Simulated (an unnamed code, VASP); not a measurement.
# SrWO4 in two plane-wave programs

Aim: how closely do two programs agree when they are given the same cell, functional and k mesh? The cell is taken from a series of runs on this material, whose earlier steps may have relaxed, scaled, displaced or heated it; both programs get it as it stands.

Main program and level: unnamed code; plane waves, with VASP 6.6.1 beside it; HSE06.

## 1. The starting structure

It takes space group I4_1/a (No. 88, tetragonal). Conventional cell: a = 5.440 Å, b = 5.440 Å, c = 11.940 Å, α = 90.00°, β = 90.00°, γ = 90.00°. Nearest to Sr lie 8 O at 2.58 to 2.62 Å. Nearest to W lie 4 O at 1.79 Å. Nearest to O lie 1 W at 1.79 Å and 2 Sr at 2.58 to 2.62 Å. Farther neighbours and most contacts between anions are not listed.

## 2. The unnamed code: single point, HSE06

The unnamed code runs on its default PAW (the set named soft_2) files.

With cell and atoms fixed, the geometry can't cause a difference; cores, projectors, grids and the points listed under the comparison can.

input.yaml reads:

```yaml
crystal:
  lattice:
    - [-2.7201121709, 2.7201121709, 5.9699255756]
    - [2.7201121709, -2.7201121709, 5.9699255756]
    - [2.7201121709, 2.7201121709, -5.9699255756]
  atoms:
    - { symbol: Sr, position: [0.75, 0.25, 0.5] }
    - { symbol: Sr, position: [0.0, 0.0, 0.0] }
    - { symbol: W, position: [0.25, 0.75, 0.5] }
    - { symbol: W, position: [0.5, 0.5, 0.0] }
    - { symbol: O, position: [0.4422152079, 0.8185124926, 0.0951455201] }
    - { symbol: O, position: [0.5685124926, 0.9733669725, 0.8762972846] }
    - { symbol: O, position: [0.0970696879, 0.6922152079, 0.1237027154] }
    - { symbol: O, position: [0.7233669725, 0.3470696879, 0.9048544799] }
    - { symbol: O, position: [0.0266330275, 0.9029303121, 0.5951455201] }
    - { symbol: O, position: [0.6529303121, 0.5577847921, 0.3762972846] }
    - { symbol: O, position: [0.1814875074, 0.2766330275, 0.6237027154] }
    - { symbol: O, position: [0.3077847921, 0.4314875074, 0.4048544799] }
kpoints:
  mp_grid: { grid: [4, 4, 4] }
  band_path:
    path:
      - [0.0, 0.0, 0.0]
      - [0.0, 0.0, 0.5]
      - [0.25, 0.25, 0.25]
      - [0.0, 0.5, 0.0]
      - [0.5, 0.5, -0.5]
      - [0.30190101, 0.69809899, -0.30190101]
      - [-0.30190101, 0.30190101, 0.30190101]
      - [-0.10380202, 0.10380202, 0.5]
      - [0.5, 0.5, -0.10380202]
    npoints: 1
hamiltonian:
  xc: hse06
scf:
  occupations: { method: gaussian, width: 0.02 }
  n_extra_bands: 10
output:
  eigenvalues: true
  populations: true
```

Launch:

```sh
$ dft run input.yaml --threads 8 --pin off --max-ram 16384MiB --backend cpu --events-out ev --progress --plain --runs-dir out
```

Numbers of over 12 decimals in the logs are rounded to 6 here.

Log:

```text
scf.n_extra_bands = 10 over 48 filled bands (N_el = 96.0): the run solves 58 bands
Engine: dft, aarch64-unknown-linux-gnu
Pseudopotentials: kind: paw
Pseudopotential: Sr, paw, valence charge 10, recommended cutoff 420 eV (normal), Sr.paw
Pseudopotential: W, paw, valence charge 14, recommended cutoff 420 eV (normal), W.paw
Pseudopotential: O, paw, valence charge 6, recommended cutoff 420 eV (normal), O.paw
Functional definition: HSE06
  parameter a = 0.25
  parameter omega = 0.11/bohr
  exchange = pbe_x - a*pbe_x_sr(omega) + a*exact_x_sr(omega)
  correlation = pbe_c
Crystal: 12 atoms, lattice volume = 176.686 Å³
Basis set: ecut = 420 eV, 3435 PW (Γ)
Bands: 58, of which v1, the nominal top of the filled ones, is band 48 counted from 1 (47 counted from 0)
Symmetry: 8 space group operations
Space group: I41/a (ITA 88), of the structure as read, at distance tolerance 5.6e-5 Å
k-points: 14 of 64
Non-local potential: Sr, projectors of the file, l = 0: 3, l = 1: 2, l = 2: 2
Non-local potential: W, projectors of the file, l = 0: 3, l = 1: 2, l = 2: 2, l = 3: 1
Non-local potential: O, projectors of the file, l = 0: 2, l = 1: 2, l = 2: 1
PAW form: soft (Blöchl's): semilocal exchange-correlation on the pseudo side does not see the compensation charge
PAW frozen core: Sr, regenerated for the run's functional, and the local potential with it (the file was generated under x = pbe(κ = 0.804, μ = 0.219515), c = pbe(β = 0.066725))
PAW frozen core: W, regenerated for the run's functional, and the local potential with it (the file was generated under x = pbe(κ = 0.804, μ = 0.219515), c = pbe(β = 0.066725))
PAW frozen core: O, regenerated for the run's functional, and the local potential with it (the file was generated under x = pbe(κ = 0.804, μ = 0.219515), c = pbe(β = 0.066725))
PAW one-centre angular grid: Sr, 110 points (default); XC on 64 Gauss nodes
PAW one-centre angular grid: W, 590 points (default); XC on 64 Gauss nodes
PAW one-centre angular grid: O, 110 points (default); XC on 96 Gauss nodes
Initial density: superposition of atomic densities (neutral atoms: chi_scale 0, normalization atom), corrected by the library's trained network
Initial wavefunctions: pseudopotential atomic-orbital guess
Functional: x = pbe(κ = 0.804, μ = 0.219515), c = pbe(β = 0.066725), warm-up for x = pbe(κ = 0.804, μ = 0.219515) + 0.25 (exact − pbe) at short range (hse, ω = 0.207870 Å⁻¹), c = pbe(β = 0.066725); HSE06 as pw.x's `hse` composes it (authors' and Libxc's form: `xc: wpbeh`)
SCF iter   1: F=—  HF=-32410.030669 eV  |F-HF|=—  |Δ(HF+E_count)|=         —  Δρ=4.01e-3  dr2=4.24e-2  ethr=1.77e-3  ⟨swp⟩=9.6  Hψ=3827  notcnv=0
preconditioner: auto → none  [insulator: Δε(μ)=4.595 eV  Ē_g=12.923 eV  σ=0.020 eV  W_gap=1.00  n_scr=36 (ndim 8)  ℏωp=24.4 eV  f_vac=0.051  D(μ)=0.00/eV (n_scr^D=0)]
SCF iter   2: F=—  HF=-32410.036881 eV  |F-HF|=—  |Δ(HF+E_count)|=   6.21e-3  Δρ=5.09e-3  dr2=6.60e-2  ethr=4.41e-5  ⟨swp⟩=6.4  Hψ=2615  notcnv=0  defer=6
iter 3 solved again at ethr=3.72e-7 eV; its pass at ethr=4.41e-5 eV (dr2=3.57e-4 eV) is discarded
SCF iter   3: F=-32410.024209 eV  HF=-32410.024177 eV  |F-HF|=3.17e-5  |Δ(HF+E_count)|=   1.27e-2  Δρ=6.05e-4  dr2=4.08e-4  ethr=3.72e-7  ⟨swp⟩=4.1  Hψ=4127  notcnv=0
SCF 1 stopped early in 3 iterations: F = -32410.024209 eV  dr2 = 4.08e-4
  greatest PAW one-centre occupation: 0.999 electrons in one spin orbital (limit 2), on the W atom at site 3 (counted from 0), in its partial waves of l = 0
Initial density: handed on by an earlier stage of this run
Initial wavefunctions: those handed on with the density
Functional: x = pbe(κ = 0.804, μ = 0.219515) + 0.25 (exact − pbe) at short range (hse, ω = 0.207870 Å⁻¹), c = pbe(β = 0.066725); HSE06 as pw.x's `hse` composes it (authors' and Libxc's form: `xc: wpbeh`)
Exchange kernel: α = 0.2500, screened, ω = 0.2079 Å⁻¹, Wigner–Seitz truncation, v(0) = 1046.5253 eV·Å³, q-mesh 4×4×4, nearest image of the exchange supercell L = 21.76 Å, pair-density grid 32×32×32, without the augmentation charges, whose exchange is taken in its separable form by FFT convolution over the k-point mesh (sized by the pseudopotential files, 40×40×30 at the most), smooth part of the exact exchange by density-matrix convolution
Frozen-core exchange: fock
SCF iter   1: F=—  HF=-32414.782954 eV  |F-HF|=—  |Δ(HF+E_count)|=         —  Δρ=1.28e-2  dr2=5.15e-1  ethr=4.25e-6  ⟨swp⟩=6.4  Hψ=3801  notcnv=0
preconditioner: auto → none  [insulator: Δε(μ)=6.310 eV  Ē_g=15.121 eV  σ=0.020 eV  W_gap=1.00  n_scr=36 (ndim 8)  ℏωp=24.4 eV  f_vac=0.051  D(μ)=0.00/eV (n_scr^D=0)]
SCF iter   2: F=—  HF=-32414.747750 eV  |F-HF|=—  |Δ(HF+E_count)|=   3.52e-2  Δρ=1.37e-2  dr2=4.36e-1  ethr=4.25e-6  ⟨swp⟩=5.4  Hψ=3637  notcnv=0
SCF iter   3: F=—  HF=-32414.657291 eV  |F-HF|=—  |Δ(HF+E_count)|=   9.05e-2  Δρ=3.10e-3  dr2=1.29e-2  ethr=4.25e-6  ⟨swp⟩=5.0  Hψ=3130  notcnv=0
SCF iter   4: F=—  HF=-32414.693590 eV  |F-HF|=—  |Δ(HF+E_count)|=   3.63e-2  Δρ=1.50e-3  dr2=4.38e-3  ethr=4.25e-6  ⟨swp⟩=4.0  Hψ=2604  notcnv=0
SCF iter   5: F=—  HF=-32414.692509 eV  |F-HF|=—  |Δ(HF+E_count)|=   1.08e-3  Δρ=3.51e-4  dr2=1.11e-4  ethr=4.25e-6  ⟨swp⟩=3.0  Hψ=1685  notcnv=0
SCF iter   6: F=-32414.692986 eV  HF=-32414.692997 eV  |F-HF|=1.15e-5  |Δ(HF+E_count)|=   4.88e-4  Δρ=1.61e-4  dr2=2.25e-5  ethr=7.66e-8  ⟨swp⟩=4.0  Hψ=2309  notcnv=0
SCF 2 stopped early in 6 iterations: F = -32414.692986 eV  dr2 = 2.25e-5
hybrid outer 1: dexx = +4.351e-2 eV, tail = 1.14e-4 eV
Exchange kernel: α = 0.2500, screened, ω = 0.2079 Å⁻¹, Wigner–Seitz truncation, v(0) = 1046.5253 eV·Å³, q-mesh 4×4×4, nearest image of the exchange supercell L = 21.76 Å, pair-density grid 32×32×32, without the augmentation charges, whose exchange is taken in its separable form by FFT convolution over the k-point mesh (sized by the pseudopotential files, 40×40×30 at the most), smooth part of the exact exchange by density-matrix convolution
Frozen-core exchange: fock
SCF iter   1: F=—  HF=-32414.692483 eV  |F-HF|=—  |Δ(HF+E_count)|=         —  Δρ=6.24e-5  dr2=2.94e-6  ethr=5.96e-7  ⟨swp⟩=5.6  Hψ=1843  notcnv=0
preconditioner: auto → none  [insulator: Δε(μ)=6.020 eV  Ē_g=14.938 eV  σ=0.020 eV  W_gap=1.00  n_scr=36 (ndim 8)  ℏωp=24.4 eV  f_vac=0.056  D(μ)=0.00/eV (n_scr^D=0)]
SCF iter   2: F=—  HF=-32414.692484 eV  |F-HF|=—  |Δ(HF+E_count)|=   7.59e-7  Δρ=3.26e-5  dr2=7.27e-7  ethr=2.33e-9  ⟨swp⟩=4.0  Hψ=2369  notcnv=0
SCF iter   3: F=—  HF=-32414.692485 eV  |F-HF|=—  |Δ(HF+E_count)|=   9.89e-7  Δρ=1.59e-5  dr2=2.12e-7  ethr=6.29e-10  ⟨swp⟩=4.1  Hψ=2195  notcnv=0
iter 4 solved again at ethr=1.22e-11 eV; its pass at ethr=2.11e-10 eV (dr2=1.17e-8 eV) is discarded
SCF iter   4: F=-32414.692485 eV  HF=-32414.692485 eV  |F-HF|=1.04e-8  |Δ(HF+E_count)|=   8.10e-8  Δρ=1.86e-6  dr2=1.44e-8  ethr=1.22e-11  ⟨swp⟩=3.3  Hψ=3647  notcnv=0  defer=3
SCF 3 converged in 4 iterations: F = -32414.692485 eV  dr2 = 1.44e-8
hybrid outer 2: dexx = +1.353e-6 eV, tail = 5.04e-8 eV, Δε = 4.14e-3 eV (about 1.13e-4 eV left of the loop's levels)
NSCF: frozen V_eff on 9 k-points
hybrid SCF converged: 2 outer / 10 inner (+3 warm-up), last move |dexx| = 1.35e-6 eV, tail = 5.04e-8 eV
Stability not checked: this state was not tested for a lower state beside it, because the functional holds exact exchange (a hybrid, or Hartree-Fock), whose exchange loop this test does not read (fock_operator; see scf.lower_state_search)
Free energy (F): -32414.692485 eV
Frozen-core exchange: fock
Harris-Foulkes:  -32414.692485 eV  (|F-HF|=1.04e-8)
Internal energy: -32414.692485 eV  (E = F + TS)
E sigma→0 (E₀):  -32414.692485 eV
Fermi energy:    8.435824 eV
--- Per-component energies (eV) ---
  E_band       = -957.134121
  E_kinetic    = 2789.303288
  E_local      = -6760.737208  (includes V_loc(G=0)·N_el)
  E_nonlocal   = 778.256434
  E_hartree    = 2295.263348
  E_xc         = -1172.635215
  E_vxc        = -1232.664726  (∫ρ·V_xc dr)
  E_exx        = -282.160985  (= α·E_x^exact, valence–valence)
  E_paw        = -23794.926363  (= ΣΔE_a)
  E_vpaw       = -557.507119  (= ΣTr[D̂ρ^β])
  E_aug_tail   = 0.019317  (compensation charges beyond the density's cutoff)
  E_ewald      = -6260.272115
  E_core_change = -6.802986  (= ΣΔE_core)
  E_smearing   = -0.000000  (= −TS)
  E_closure    = 0.000000  (closes the sum)
  Σ components = -32414.692485   (vs F -32414.692485, Δ=-7.28e-12)
--- Band table (eV; the first three rows and the last of 14) ---
  k-point 0: bands = [... 44 lower, 4.6745, 5.1161, 5.4261, 5.4261, 11.4456, 11.8051, 12.0651, 12.1339, ... 6 higher]
  k-point 1: bands = [... 44 lower, 4.9820, 4.9941, 5.0239, 5.2936, 11.6152, 11.9147, 11.9407, 12.2302, ... 6 higher]
  k-point 2: bands = [... 44 lower, 4.9805, 4.9805, 5.0464, 5.0464, 11.6554, 11.6554, 12.1444, 12.1444, ... 6 higher]
  k-point 13: bands = [... 44 lower, 5.0871, 5.0871, 5.3371, 5.3371, 11.5560, 11.5560, 11.8367, 11.8367, ... 6 higher]
--- Löwdin populations: 12 sites ---
  site symbol       q [e]
     0     Sr      8.2782
     1     Sr      8.2782
     2      W     12.0645
     3      W     12.0645
     4      O      6.8267
     5      O      6.8267
     6      O      6.8267
     7      O      6.8267
     8      O      6.8267
     9      O      6.8267
    10      O      6.8267
    11      O      6.8267
  spilling = 0.007299 (of n_electrons = 96.000000)
```

Wall time 82 s (8 threads of Arm Neoverse V1, shared host); peak memory 4.3 GiB.

(Continued in part 2 of 2.)

[Lines on the potential files, build, host, timing and source positions are cut from VASP's logs without a mark.]

[Logs are printed without paths, hosts, clocks, repeated set-up lines and the standing remarks that a program may print on its own settings, such as how far it seeks lower states.]

[Hosts, paths, dates, database ids (printed as entryN), source tags and the programs' standing remarks are cut or masked in the printed files.]

[VASP runs that did not converge can be left out without a line of their own.]
